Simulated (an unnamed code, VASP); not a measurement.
# MoSe2 in two plane-wave programs, part 2 of 2

Wanted: the spread between two codes on one cell, functional and k mesh. Of the first pair: The structure shown is the start of the unnamed-code relaxation below; VASP solves that cell, so the two are compared at the walk's first step.

VASP 6.6.1 and the unnamed code.

So far: The structure; the unnamed code: relaxation, PBE; VASP: single point, PBE, start cell, pair 1.

### 4. Differences

Known differences besides the potentials themselves: the data sets hold 138 valence electrons in the unnamed code (on its default PAW (the set named soft_2) files) and 78 in VASP; the cutoff is 420 eV in the unnamed code and 400 eV in VASP. Total energies have different zeros and are not compared.

Forces (eV/Å; atoms numbered as in POSCAR):

| atom | unnamed code x, y, z | VASP x, y, z |
| --- | --- | --- |
| Se1 | 0.000, 0.000, 1.193 | 0.000, 0.000, 1.238 |
| Se2 | 0.000, 0.000, -1.105 | 0.000, 0.000, -1.149 |
| Se3 | 0.000, 0.000, 1.103 | 0.000, 0.000, 1.148 |
| Se4 | 0.000, 0.000, -1.103 | 0.000, 0.000, -1.148 |
| Se5 | 0.000, 0.000, 1.105 | 0.000, 0.000, 1.149 |
| Se6 | 0.000, 0.000, -1.193 | 0.000, 0.000, -1.238 |
| Mo7 | 0.000, 0.000, 0.039 | 0.000, 0.000, 0.039 |
| Mo8 | 0.000, 0.000, 0.000 | 0.000, 0.000, 0.000 |
| Mo9 | 0.000, 0.000, -0.039 | 0.000, 0.000, -0.039 |

The forces differ by 21 meV/Å r.m.s., which is 3.8 % of the r.m.s. force of 0.556 eV/Å (both taken over all components). Where the cell holds vacuum, a pressure given here is an average over it and none of the material.

### 5. What the set-up changes

Further runs change the set-up of one program: the unnamed code's method, potentials or start, or VASP's data sets, cutoff or form of LDA. The table gives that difference for each run.

| run | r.m.s. force difference (meV/Å) |
| --- | --- |
| as above | 21 |
| VASP with the data sets Se_sv_GW and Mo and a cutoff of 620 eV | 8.7 |

### 6. The unnamed code: relaxation, PBE

This run makes the geometry at which the two programs are then compared.

The structure compared here is the end of the unnamed-code relaxation.

This is the run of step 2 again, met here at its other cell.

### 7. VASP: single point, PBE, cell relaxed in part, pair 2

The same cell, functional, mesh and smearing now go to VASP, with its own data sets.

The input, INCAR:

```
SYSTEM = MoSe2
PREC = Accurate
ENCUT = 500
EDIFF = 1E-06
NELM = 120
ISMEAR = -1
SIGMA = 0.02
LREAL = .FALSE.
ALGO = Normal
GGA = PE
NBANDS = 48
LASPH = .TRUE.
LORBIT = 11
LWAVE = .FALSE.
LCHARG = .FALSE.
ISIF = 2
GGA_COMPAT = .FALSE.
EFERMI = MIDGAP
KPAR = 2
```

The input, POSCAR:

```
MoSe2
1.0
    3.3203933265      0.0000000000      0.0000000000
   -1.6601966633      2.8755449713      0.0000000000
    0.0000000000      0.0000000000     32.1250000000
Se Mo
6 3
Direct
    0.6666666666      0.3333333334      0.7864357060
    0.6666666666      0.3333333334      0.6825402433
    0.3333333333      0.6666666667      0.5519509949
    0.3333333333      0.6666666667      0.4480490051
    0.6666666666      0.3333333334      0.3174597567
    0.6666666666      0.3333333334      0.2135642940
    0.3333333333      0.6666666667      0.7344919740
    0.6666666666      0.3333333334      0.5000000000
    0.3333333333      0.6666666667      0.2655080260
```

The input, KPOINTS:

```
Automatic mesh
0
Gamma
12 12 1
0 0 0
```

PAW data sets: Se and Mo_sv (PBE family, release 64).

Command:

```
$ mpirun -np 2 vasp_std
```

Numbers of over 12 decimals in the logs are rounded to 6 here.

What it wrote:

```text
[... set-up lines as in an earlier step ...]
 entering main loop
       N       E                     dE             d eps       ncg     rms          rms(c)
DAV:   1     0.622820703204E+03    0.62282E+03   -0.40799E+04  2288   0.137E+03
DAV:   2    -0.179442333074E+02   -0.64076E+03   -0.62173E+03  2216   0.328E+02
DAV:   3    -0.615686838280E+02   -0.43624E+02   -0.42733E+02  2296   0.738E+01
DAV:   4    -0.630607339881E+02   -0.14921E+01   -0.14800E+01  2360   0.127E+01
[...]
DAV:  21    -0.599737302487E+02   -0.16256E-04   -0.58880E-07  1384   0.168E-03    0.376E-04
DAV:  22    -0.599737362800E+02   -0.60313E-05   -0.24206E-07  1288   0.111E-03    0.198E-04
DAV:  23    -0.599737368984E+02   -0.61841E-06   -0.35796E-08  1096   0.559E-04
   1 F= -.59973737E+02 E0= -.59973737E+02  d E =-.272045E-16
```

OUTCAR, selected parts (step 7):

```text
  Total        0.2324584      0.2324584      0.3314814     -0.0000000      0.0000000      0.0000000
  in kB        1.2142354      1.2142354      1.7314776     -0.0000000      0.0000000      0.0000000
  external PRESSURE =       1.3866495 kB  Pullay stress =       0.0000000 kB

 POSITION                                       TOTAL-FORCE (eV/Angst)
 -----------------------------------------------------------------------------------
      1.66020      0.95851     25.26425        -0.000000     -0.000000      0.034127
      1.66020      0.95851     21.92661        -0.000000      0.000000     -0.033607
     -0.00000      1.91703     17.73143         0.000000     -0.000000      0.033446
     -0.00000      1.91703     14.39357         0.000000      0.000000     -0.033446
      1.66020      0.95851     10.19839         0.000000      0.000000      0.033607
      1.66020      0.95851      6.86075        -0.000000     -0.000000     -0.034127
     -0.00000      1.91703     23.59555         0.000000     -0.000000      0.000377
      1.66020      0.95851     16.06250         0.000000     -0.000000     -0.000000
     -0.00000      1.91703      8.52945         0.000000     -0.000000     -0.000377
 -----------------------------------------------------------------------------------
    total drift:                                0.000002     -0.000001     -0.000000

  FREE ENERGIE OF THE ION-ELECTRON SYSTEM (eV)
  ---------------------------------------------------
  free  energy   TOTEN  =       -59.9737368984 eV

  energy  without entropy=      -59.9737368984  energy(sigma->0) =      -59.97373690

[... 1 part as in an earlier step ...]

[... 2 further parts left out ...]
[key lines of the parts left out:]
E-fermi :   2.1449
```

### 8. Comparison

What differs besides the data sets and the points named for the pairs above, as far as they apply: the data sets hold 138 valence electrons in the unnamed code (on its default PAW (the set named soft_2) files) and 78 in VASP; the cutoff is 420 eV in the unnamed code and 500 eV in VASP; the unnamed code's pressure holds a Pulay correction, VASP's none. Total energies have different zeros and are not compared.

Both answers:

| quantity | unnamed code | VASP | difference |
| --- | --- | --- | --- |
| pressure (GPa) | 0.00 | 0.14 | -0.14 |
| gap on the k mesh (eV) | 1.434 | 1.434 | 0.000 |

The largest component of a force difference here is 34 meV/Å. A gap on the mesh is an upper bound, since the band edges may lie between its points. Where the cell holds vacuum, a pressure given here is an average over it and none of the material.

### 9. What came out

- r.m.s. force difference (single point, PBE, start cell, pair 1): 3.8 % of the r.m.s. force
- r.m.s. force difference (single point, PBE, cell relaxed in part, pair 2): 16 meV/Å

The r.m.s. force difference is 16 meV/Å (single point, PBE, cell relaxed in part, pair 2), beyond the 12 meV/Å picked in this series as the mark of a large difference. The data sets hold unlike numbers of valence electrons (138 in the unnamed code and 78 in VASP), so part of the differences may come from the potentials. Single point, PBE, start cell, pair 1, VASP with the data sets Se_sv_GW and Mo and a cutoff of 620 eV: r.m.s. force difference goes from 21 to 8.7 meV/Å. What causes the difference of the single point, PBE, cell relaxed in part, pair 2 pair stays open here. Such differences can come from data sets, numerical settings and the points named under the comparisons, not from the functional's error against experiment.

[Lines on the potential files, build, host, timing and source positions are cut from VASP's logs without a mark.]

[Logs are printed without paths, hosts, clocks, repeated set-up lines and the standing remarks that a program may print on its own settings, such as how far it seeks lower states.]

[Hosts, paths, dates, database ids (printed as entryN), source tags and the programs' standing remarks are cut or masked in the printed files.]

[VASP runs that did not converge can be left out without a line of their own.]
